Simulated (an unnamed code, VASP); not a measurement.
# Cross-check of CoO between VASP and the unnamed code

Wanted: the spread between two codes on one cell, functional and k mesh.

Program: the unnamed code. Level of theory: plane waves, with VASP 6.6.1 beside it; single point at PBEsol. Results are calculated unless marked as measured.

## (1) Set-up

Symmetry: Fm-3m, No. 225, cubic system. The conventional cell has a = 4.258 Å, b = 4.258 Å, c = 4.258 Å, α = 90.00°, β = 90.00°, γ = 90.00°. Nearest to Co lie 6 O at 2.13 Å. O has 6 Co at 2.13 Å nearest. Farther neighbours and most contacts between anions are not listed.

## (2) the unnamed code: single point, PBEsol

The unnamed code runs on its default PAW (the set named soft_2) files.

A single point gives forces, pressure and levels at one fixed geometry, so differences don't come from the geometry; what else differs is listed under the comparison.

Contents of input.yaml:

```yaml
crystal:
  lattice:
    - [0.0, 2.129, 2.129]
    - [2.129, 0.0, 2.129]
    - [4.258, 4.258, 0.0]
  atoms:
    - { symbol: Co, position: [0.0, 0.0, 0.0], spin: 2.0 }
    - { symbol: Co, position: [0.0, 0.0, 0.5], spin: -2.0 }
    - { symbol: O, position: [0.5, 0.5, 0.25] }
    - { symbol: O, position: [0.5, 0.5, 0.75] }
hamiltonian:
  xc: pbesol
  pseudopotentials: { kind: paw }
magnetization:
  spin_polarized: true
kpoints:
  mp_grid: { grid: [8, 8, 8] }
scf:
  occupations: { method: gaussian, width: 0.05 }
  n_extra_bands: 9
output:
  forces: true
  stress: true
  eigenvalues: true
  write_density: true
  write_potential: true
  elf: true
  volumetric_format: npy
```

On the command line:

```bash
$ dft run input.yaml --threads 2 --pin off --max-ram 4608MiB --backend cpu --events-out ev --progress --plain --runs-dir out
```

Numbers of over 12 decimals in the logs are rounded to 6 here.

The log of the run:

```text
scf.n_extra_bands = 9 over 23 filled bands (N_el = 46.0): the run solves 32 bands
Engine: dft, aarch64-unknown-linux-gnu
Pseudopotentials: kind: paw
Pseudopotential: Co, paw, valence charge 17, recommended cutoff 420 eV (normal), Co.paw
Pseudopotential: O, paw, valence charge 6, recommended cutoff 420 eV (normal), O.paw
Functional definition: PBEsol
  exchange = pbesol_x
  correlation = pbesol_c
Crystal: 4 atoms, lattice volume = 38.600 Å³
Basis set: ecut = 420 eV, 707 PW (Γ), exchange–correlation on 48×48×90 points (8 copies of the dense FFT grid, shifted against one another)
Bands: 32, of which v1, the nominal top of the filled ones, is band 23 counted from 1 (22 counted from 0)
Symmetry: 12 space group operations
Space group: R-3m (ITA 166), of the structure as read, at distance tolerance 3.4e-5 Å
Magnetic group: BNS 166.102 (UNI 1332), of the structure as read, at distance tolerance 3.4e-5 Å
k-points: 65 of 512
Non-local potential: Co, projectors of the file, l = 0: 3, l = 1: 2, l = 2: 3, l = 3: 1
Non-local potential: O, projectors of the file, l = 0: 2, l = 1: 2, l = 2: 1
PAW form: soft (Blöchl's): semilocal exchange-correlation on the pseudo side does not see the compensation charge
PAW frozen core: Co, regenerated for the run's functional, and the local potential with it (the file was generated under x = pbe(κ = 0.804, μ = 0.219515), c = pbe(β = 0.066725))
PAW frozen core: O, regenerated for the run's functional, and the local potential with it (the file was generated under x = pbe(κ = 0.804, μ = 0.219515), c = pbe(β = 0.066725))
PAW one-centre angular grid: Co, 590 points (default); XC on 64 Gauss nodes
PAW one-centre angular grid: O, 110 points (default); XC on 64 Gauss nodes
Initial density: superposition of atomic densities (chi_scale 0.1, normalization cell, long waves kept (reshape's long-wave potential 0.00 eV rms))
Starting moments: Σ|m| = 4 μB on 2 of 4 sites
Starting magnetic order: antiferromagnet; a translation exchanges its spin sublattices: spin-degenerate at every k-point
Initial wavefunctions: pseudopotential atomic-orbital guess
Functional: x = pbesol(κ = 0.804, μ = 0.123457), c = pbesol(β = 0.046)
the translation (0, 0, 0.5) carries every atom to within crystal.symmetry.tolerance of an atom of its element with the starting moment reversed, but both spin channels are solved: the dense FFT box has an odd point count along it
SCF iter   1: F=—  HF=-11303.294141 eV  |F-HF|=—  |Δ(HF+E_count)|=         —  Δρ=1.13e-1 (↑1.13e-1 ↓1.13e-1)  dr2=1.13e1  dr2_m=1.08e0  M=0.000 μB ∫|m|=4.445 μB  β_m=0.30  ethr=3.10e-3  ⟨swp⟩=5.5  Hψ=15235  notcnv=0  defer=65
Mixer restart at iter 1: flushing history
preconditioner: auto → Kerker (q_TF=auto, 2.809 Å⁻¹)  [metal: Δε(μ)=0.006 eV  Ē_g=11.634 eV  σ=0.050 eV  W_gap=0.06  n_scr=16 (ndim 8)  ℏωp=32.7 eV  f_vac=0.000  D(μ)=12.42/eV (n_scr^D=274)]
spin=Collinear: Kerker preconditioning applied to the charge; magnetization (m = ρ↑ − ρ↓) channel mixes plain (no charge-response kernel on spin).
SCF iter   2: F=—  HF=-11304.239917 eV  |F-HF|=—  |Δ(HF+E_count)|=   9.46e-1  Δρ=6.92e-2 (↑6.92e-2 ↓6.92e-2)  dr2=1.37e0  dr2_m=1.29e0  M=0.000 μB ∫|m|=4.889 μB  β_m=0.42  ethr=3.10e-3  ⟨swp⟩=3.2  Hψ=9288  notcnv=0  defer=444
SCF iter   3: F=—  HF=-11304.681313 eV  |F-HF|=—  |Δ(HF+E_count)|=   4.41e-1  Δρ=3.43e-2 (↑3.43e-2 ↓3.43e-2)  dr2=2.98e-1  dr2_m=3.23e-1  M=0.000 μB ∫|m|=4.991 μB  β_m=0.56  ethr=2.97e-3  ⟨swp⟩=2.0  Hψ=5826  notcnv=0  defer=448
SCF iter   4: F=—  HF=-11304.761039 eV  |F-HF|=—  |Δ(HF+E_count)|=   7.97e-2  Δρ=7.91e-3 (↑7.90e-3 ↓7.91e-3)  dr2=3.09e-2  dr2_m=1.47e-3  M=0.000 μB ∫|m|=5.085 μB  β_m=0.78  ethr=6.48e-4  ⟨swp⟩=3.1  Hψ=6804  notcnv=0  defer=448
SCF iter   5: F=—  HF=-11304.773559 eV  |F-HF|=—  |Δ(HF+E_count)|=   1.25e-2  Δρ=3.20e-3 (↑3.20e-3 ↓3.08e-3)  dr2=6.53e-3  dr2_m=1.59e-3  M=-0.001 μB ∫|m|=5.104 μB  β_m=0.83  ethr=6.71e-5  ⟨swp⟩=2.0  Hψ=8888  notcnv=0  defer=452
SCF iter   6: F=—  HF=-11304.772691 eV  |F-HF|=—  |Δ(HF+E_count)|=   8.68e-4  Δρ=9.10e-4 (↑6.95e-4 ↓9.10e-4)  dr2=6.36e-4  dr2_m=2.97e-5  M=0.002 μB ∫|m|=5.099 μB  β_m=0.80  ethr=1.42e-5  ⟨swp⟩=2.1  Hψ=5764  notcnv=0  defer=452
SCF iter   7: F=—  HF=-11304.772689 eV  |F-HF|=—  |Δ(HF+E_count)|=   2.58e-6  Δρ=5.82e-4 (↑4.50e-4 ↓5.82e-4)  dr2=1.67e-4  dr2_m=2.51e-5  M=-0.003 μB ∫|m|=5.094 μB  β_m=0.90  ethr=1.38e-6  ⟨swp⟩=2.0  Hψ=7147  notcnv=0  defer=452
SCF iter   8: F=—  HF=-11304.772723 eV  |F-HF|=—  |Δ(HF+E_count)|=   3.39e-5  Δρ=6.08e-4 (↑6.08e-4 ↓4.31e-4)  dr2=1.97e-4  dr2_m=2.09e-5  M=0.003 μB ∫|m|=5.094 μB  β_m=0.79  ethr=3.64e-7  ⟨swp⟩=2.5  Hψ=7069  notcnv=0  defer=452
SCF iter   9: F=—  HF=-11304.772715 eV  |F-HF|=—  |Δ(HF+E_count)|=   7.82e-6  Δρ=1.43e-4 (↑1.25e-4 ↓1.43e-4)  dr2=2.65e-6  dr2_m=4.44e-6  M=-0.000 μB ∫|m|=5.094 μB  β_m=0.89  ethr=3.64e-7  ⟨swp⟩=2.4  Hψ=6336  notcnv=0  defer=452
SCF iter  10: F=—  HF=-11304.772720 eV  |F-HF|=—  |Δ(HF+E_count)|=   4.86e-6  Δρ=9.39e-5 (↑9.39e-5 ↓7.16e-5)  dr2=5.02e-6  dr2_m=9.41e-7  M=0.001 μB ∫|m|=5.094 μB  β_m=0.95  ethr=5.76e-9  ⟨swp⟩=2.0  Hψ=7202  notcnv=0  defer=452
SCF iter  11: F=—  HF=-11304.772720 eV  |F-HF|=—  |Δ(HF+E_count)|=   1.31e-7  Δρ=1.42e-5 (↑1.42e-5 ↓1.01e-5)  dr2=1.80e-7  dr2_m=9.06e-9  M=0.000 μB ∫|m|=5.094 μB  β_m=0.97  ethr=5.76e-9  ⟨swp⟩=2.1  Hψ=5152  notcnv=0  defer=452
SCF iter  12: F=—  HF=-11304.772720 eV  |F-HF|=—  |Δ(HF+E_count)|=   1.26e-8  Δρ=2.87e-5 (↑2.84e-5 ↓2.87e-5)  dr2=6.00e-7  dr2_m=1.17e-7  M=-0.000 μB ∫|m|=5.094 μB  β_m=0.97  ethr=3.92e-10  ⟨swp⟩=2.1  Hψ=6871  notcnv=0  defer=452
SCF iter  13: F=—  HF=-11304.772720 eV  |F-HF|=—  |Δ(HF+E_count)|=   1.79e-8  Δρ=9.10e-6 (↑9.10e-6 ↓7.34e-6)  dr2=8.41e-8  dr2_m=4.21e-9  M=-0.000 μB ∫|m|=5.094 μB  β_m=0.90  ethr=3.92e-10  ⟨swp⟩=2.0  Hψ=5085  notcnv=0  defer=452
SCF iter  14: F=—  HF=-11304.772720 eV  |F-HF|=—  |Δ(HF+E_count)|=   9.79e-9  Δρ=5.72e-6 (↑5.72e-6 ↓3.77e-6)  dr2=1.25e-8  dr2_m=3.97e-9  M=0.000 μB ∫|m|=5.094 μB  β_m=0.89  ethr=1.83e-10  ⟨swp⟩=2.1  Hψ=4916  notcnv=0  defer=452
SCF iter  15: F=—  HF=-11304.772720 eV  |F-HF|=—  |Δ(HF+E_count)|=   1.83e-9  Δρ=2.42e-6 (↑1.69e-6 ↓2.42e-6)  dr2=2.58e-9  dr2_m=6.61e-10  M=0.000 μB ∫|m|=5.094 μB  β_m=0.94  ethr=2.72e-11  ⟨swp⟩=1.9  Hψ=5080  notcnv=0  defer=452
SCF iter  16: F=-11304.772720 eV  HF=-11304.772720 eV  |F-HF|=1.83e-9  |Δ(HF+E_count)|=  2.80e-10  Δρ=1.81e-6 (↑1.49e-6 ↓1.81e-6)  dr2=2.15e-9  dr2_m=4.83e-10  M=0.000 μB ∫|m|=5.094 μB  ethr=5.62e-12  ⟨swp⟩=10.7  Hψ=25155  notcnv=0
SCF 1 converged in 16 iterations: F = -11304.772720 eV  dr2 = 2.15e-9
  greatest PAW one-centre occupation: 1.004 electrons in one spin orbital (limit 2), on the Co atom at site 0 (counted from 0), in its partial waves of l = 1
SCF converged after 16 iterations
Magnetization: 0.0000 μB (23.0000 up, 23.0000 down)
Absolute magnetization: 5.0948 μB (∫|ρ↑−ρ↓|, with the PAW one-centre terms)
Spin contamination: 2.5031 ħ² per cell (⟨S²⟩ above its minimum at these occupations)
Per-site moments (μB) at R_I (Å): [(2.367085, 0.878213), (-2.367068, 0.878213), (5.653907562397561e-7, 0.878213), (5.653907563329298e-7, 0.878213)]
Free energy (F): -11304.772720 eV
Harris-Foulkes:  -11304.772720 eV  (|F-HF|=1.83e-9)
Internal energy: -11304.757143 eV  (E = F + TS)
E sigma→0 (E₀):  -11304.764931 eV
Entropy (-TS):   -0.015577 eV (-3.894 meV/atom)
Fermi energy:    13.799797 eV
--- Per-component energies (eV) ---
  E_band       = -611.688735
  E_kinetic    = 1233.423399
  E_local      = -6861.969847  (includes V_loc(G=0)·N_el)
  E_nonlocal   = 1031.148646
  E_hartree    = 2811.847789
  E_xc         = -452.312228
  E_vxc        = -584.289328  (∫ρ·V_xc dr)
  E_paw        = -3276.425044  (= ΣΔE_a)
  E_vpaw       = -1053.702414  (= ΣTr[D̂ρ^β])
  E_aug_tail   = 0.004934  (compensation charges beyond the density's cutoff)
  E_ewald      = -5790.922206
  E_core_change = 0.447414  (= ΣΔE_core)
  E_smearing   = -0.015577  (= −TS)
  E_closure    = -0.000000  (closes the sum)
  Σ components = -11304.772720   (vs F -11304.772720, Δ=0.00e0)
--- Forces (eV/Å), atoms counted from 1 ---
  atom   1  Co     0.00000000    -0.00000000     0.00000000
  atom   2  Co     0.00000000    -0.00000000     0.00000000
  atom   3  O     -0.00001425    -0.00001425     0.00001425
  atom   4  O      0.00001425     0.00001425    -0.00001425
  max |Σ_I F_I| component: 0.00e0 eV/Å
--- Stress (GPa, compression-positive) ---
      -13.510119       4.119841      -4.119841
        4.119841     -13.510119      -4.119841
       -4.119841      -4.119841     -13.510119
  P = ⅓ Tr σ = -13.5101 GPa (-135.101 kbar)
--- Band table (eV; the first three rows and the last of 130) ---
  k-point 0 ↑: bands = [... 19 lower, 11.8406, 11.8406, 13.3164, 13.3164, 13.6011, 14.8368, 15.5791, 15.5791, ... 5 higher]
  k-point 1 ↑: bands = [... 19 lower, 12.0738, 12.0738, 13.3020, 13.3020, 13.5639, 15.1329, 15.5239, 15.5239, ... 5 higher]
  k-point 2 ↑: bands = [... 19 lower, 12.4925, 12.4925, 13.2665, 13.2665, 13.4694, 15.3798, 15.3798, 15.8458, ... 5 higher]
  k-point 64 ↓: bands = [... 19 lower, 12.3167, 12.5366, 13.4800, 13.7794, 13.8320, 15.1373, 15.3626, 21.9257, ... 5 higher]
```

The job ended after 18 s (2 threads of Arm Neoverse N1, shared host; peak memory 0.44 GiB; 35 s of CPU time).

The run ends at a pressure of -13.51 GPa.

[end of part 1 of 2]

[Lines on the potential files, build, host, timing and source positions are cut from VASP's logs without a mark.]

[Logs are printed without paths, hosts, clocks, repeated set-up lines and the standing remarks that a program may print on its own settings, such as how far it seeks lower states.]

[Hosts, paths, dates, database ids (printed as entryN), source tags and the programs' standing remarks are cut or masked in the printed files.]
